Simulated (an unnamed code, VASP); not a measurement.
# Li2O: VASP beside the unnamed code, part 2 of 2

Wanted: the spread between two codes on one cell, functional and k mesh. The cell is taken from a series of VASP runs on this material, whose earlier steps may have relaxed, scaled or displaced it; both programs get it as it stands. Other levels of theory on this material are compared in a session of their own.

VASP 6.6.1 and the unnamed code.

So far. Step 2 (VASP: band structure, r2SCAN): The run ends at a pressure of -2.90 GPa.

## 5. The unnamed code: dielectric response, LDA

Level of this step: the unnamed code beside VASP: Kohn-Sham DFT, plane waves, LDA (unnamed code).

The response to a field tests empty states and converges slowly with the mesh.

The cell is taken from a series of VASP runs on this material, whose earlier steps may have relaxed, scaled or displaced it; both programs get it as it stands.

File input.yaml:

```yaml
crystal:
  lattice:
    - [0.0, 2.31, 2.31]
    - [2.31, 0.0, 2.31]
    - [2.31, 2.31, 0.0]
  atoms:
    - { symbol: O, position: [0.0, 0.0, 0.0] }
    - { symbol: Li, position: [0.75, 0.75, 0.75] }
    - { symbol: Li, position: [0.25, 0.25, 0.25] }
hamiltonian:
  xc: lda
  pseudopotentials: { kind: paw }
kpoints:
  mp_grid: { grid: [12, 12, 12] }
scf:
  occupations: { method: fixed }
dielectric:
  method: response
```

The run is started by

```bash
$ dft run input.yaml --threads 2 --pin off --max-ram 4608MiB --backend cpu --events-out ev --progress --plain --runs-dir out
```

Numbers of over 12 decimals in the logs are rounded to 6 here.

The program printed:

```text
[...]
Crystal: 3 atoms, lattice volume = 24.653 Å³
Basis set: ecut = 420 eV, 531 PW (Γ), exchange–correlation on 48×48×48 points (8 copies of the dense FFT grid, shifted against one another)
Bands: 10, of which v1, the nominal top of the filled ones, is band 6 counted from 1 (5 counted from 0)
Symmetry: 48 space group operations
k-points: 163 of 1728 (irreducible under 8 space group operations, time reversal used)
[...]
0.00000   -1.80117   -0.00000
         0.00000    0.00000   -1.80117
    site 1:
         0.90059    0.00000   -0.00000
        -0.00000    0.90059    0.00000
         0.00000   -0.00000    0.90059
    site 2:
         0.90059    0.00000   -0.00000
        -0.00000    0.90059    0.00000
         0.00000   -0.00000    0.90059
  Z* charge neutrality: 1.325e-6 e pre-enforcement
  k-mesh period / interband length: 39.2 Å / 1.13 Å = 34.65 at k = (0.0000, 0.0000, 0.0000), direct gap 5.241 eV — 14 or more, which is no proof of convergence
[key lines of the parts left out:]
SCF converged after 7 iterations
Free energy (F): -961.877491 eV
Fermi energy:    2.549729 eV
```

It took 9.4 s on 2 threads of Arm Neoverse N1, shared host; peak memory 0.36 GiB; 18 s of CPU time.

## 6. VASP: dielectric response, LDA

The same cell, functional (in two slightly different forms) and mesh now go to VASP, with its own data sets and cutoff.

File INCAR:

```
SYSTEM = Li2O
PREC = Accurate
ENCUT = 580
EDIFF = 1E-08
NELM = 100
ISMEAR = 0
SIGMA = 0.01
LREAL = .FALSE.
ALGO = Normal
GGA = CA
NBANDS = 12
LORBIT = 11
LWAVE = .FALSE.
LCHARG = .FALSE.
KPAR = 4
LEPSILON = .TRUE.
LPEAD = .TRUE.
```

File POSCAR:

```
Li2O
1.0
    0.0000000000      2.3100000000      2.3100000000
    2.3100000000      0.0000000000      2.3100000000
    2.3100000000      2.3100000000      0.0000000000
O Li
1 2
Direct
    0.0000000000      0.0000000000      0.0000000000
    0.7500000000      0.7500000000      0.7500000000
    0.2500000000      0.2500000000      0.2500000000
```

File KPOINTS:

```
Automatic mesh
0
Gamma
12 12 12
0 0 0
```

PAW data sets: O and Li_sv (LDA family, release 64).

The run is started by

```bash
$ mpirun -np 4 vasp_std
```

The program printed:

```text
[banner, memory and clock lines left out]
running    4 mpi-ranks, on    1 nodes
[...]
LDA part: xc-table for (Slater(with rela. corr.)+CA(PZ))
 , standard interpolation
 POSCAR, INCAR and KPOINTS ok, starting setup
[...]
entering main loop
       N       E                     dE             d eps       ncg     rms          rms(c)
DAV:   1     0.454754508226E+02    0.45475E+02   -0.62567E+03  1728   0.116E+03
DAV:   2    -0.117013331825E+02   -0.57177E+02   -0.54685E+02  2088   0.240E+02
DAV:   3    -0.173966874783E+02   -0.56954E+01   -0.56514E+01  3208   0.553E+01
DAV:   4    -0.174466342643E+02   -0.49947E-01   -0.49937E-01  2064   0.663E+00
[...]
DAV:  12    -0.157100047117E+02    0.58770E-06   -0.44578E-06  2176   0.231E-02    0.442E-03
DAV:  13    -0.157100045175E+02    0.19420E-06   -0.21622E-06  2060   0.123E-02    0.113E-03
DAV:  14    -0.157100045116E+02    0.58683E-08   -0.26539E-08  2084   0.178E-03
   1 F= -.15710005E+02 E0= -.15710005E+02  d E =-.487310E-14
[...]
RMM:  11    -0.142659719726E+00    0.12634E-06   -0.31380E-06  8384   0.402E-04    0.127E-05
RMM:  12    -0.142659791918E+00   -0.72192E-07   -0.12649E-06  7426   0.185E-04    0.485E-06
 change of polarisation eV/A/(eV/A) component  2 :     0.033     0.263     0.002
 dielectric tensor                  component  2 :     0.240     2.927     0.018
 Linear response to external field, progress :
  Direction:   3
       N       E                     dE             d eps       ncg     rms          rms(c)
RMM:   1    -0.128750905011E+00   -0.12875E+00   -0.49918E-01  3309   0.275E+00
RMM:   2    -0.137801801858E+00   -0.90509E-02   -0.22213E-02  3663   0.809E-01    0.563E-01
RMM:   3    -0.135288027047E+00    0.25138E-02   -0.71799E-03  6588   0.491E-01    0.332E-01
RMM:   4    -0.141470831654E+00   -0.61828E-02   -0.49625E-03  7800   0.473E-01    0.336E-02
[...]
RMM:  10    -0.142659598741E+00    0.17283E-05   -0.16063E-05  8973   0.912E-04    0.246E-05
RMM:  11    -0.142659476867E+00    0.12187E-06   -0.92534E-06  8377   0.414E-04    0.127E-05
RMM:  12    -0.142659552244E+00   -0.75378E-07   -0.46035E-06  7457   0.193E-04    0.466E-06
 change of polarisation eV/A/(eV/A) component  3 :     0.007     0.026     0.263
 dielectric tensor                  component  3 :     0.048     0.192     2.927
 Born effective charges drift removed
```

Parts of OUTCAR (step 6):

```text
  Total       -1.0524650     -1.0524650     -1.0524650      0.0000000      0.0000000     -0.0000000
  in kB      -68.3994015    -68.3994015    -68.3994015      0.0000000      0.0000000     -0.0000000
  external PRESSURE =     -68.3994015 kB  Pullay stress =       0.0000000 kB

 POSITION                                       TOTAL-FORCE (eV/Angst)
 -----------------------------------------------------------------------------------
      0.00000      0.00000      0.00000        -0.000000      0.000000      0.000000
      3.46500      3.46500      3.46500         0.000000      0.000000     -0.000000
      1.15500      1.15500      1.15500        -0.000000     -0.000000     -0.000000
 -----------------------------------------------------------------------------------
    total drift:                                0.000000      0.000000      0.000000

 MACROSCOPIC STATIC DIELECTRIC TENSOR (including local field effects in DFT)
 ------------------------------------------------------
           2.926965     0.000000    -0.000000
           0.000000     2.926965     0.000000
           0.000000    -0.000000     2.926965
 ------------------------------------------------------

[... 1 part as in an earlier step ...]

[... 1 further part left out ...]
```

## 7. Differences

What differs besides the data sets and the points named for the pairs above, as far as they apply: the two LDA forms differ slightly; the cutoff is 420 eV in the unnamed code and 580 eV in VASP; VASP's log shows a relativistic correction to its local exchange, the unnamed code's none. Total energies have different zeros and are not compared.

Both answers:

| quantity | unnamed code | VASP | difference |
| --- | --- | --- | --- |
| ε∞ xx | 2.93 | 2.93 | +0.01 % |
| ε∞ yy | 2.93 | 2.93 | +0.01 % |
| ε∞ zz | 2.93 | 2.93 | +0.01 % |
| Born charge of O1 (mean of the diagonal) (e) | -1.80 | -1.80 | 0.00 |
| Born charge of Li2 (mean of the diagonal) (e) | 0.90 | 0.90 | 0.00 |

## 8. Results

```yaml
difference_in_gap_over_the_path_points_band_structure_r2scan: 0.035 eV
difference_in_eps_infinity_xx_dielectric_response_lda: 0.015 %
```

What this shows: The difference in gap over the path points is 0.035 eV (band structure, r2SCAN), within the 0.08 eV picked in this series as the mark of a large difference. 10 further runs of this series are not shown here. How closely two codes agree says nothing of how well the functional describes the real material.

[Lines on the potential files, build, host, timing and source positions are cut from VASP's logs without a mark.]

[Logs are printed without paths, hosts, clocks, repeated set-up lines and the standing remarks that a program may print on its own settings, such as how far it seeks lower states.]

[Hosts, paths, dates, database ids (printed as entryN), source tags and the programs' standing remarks are cut or masked in the printed files.]
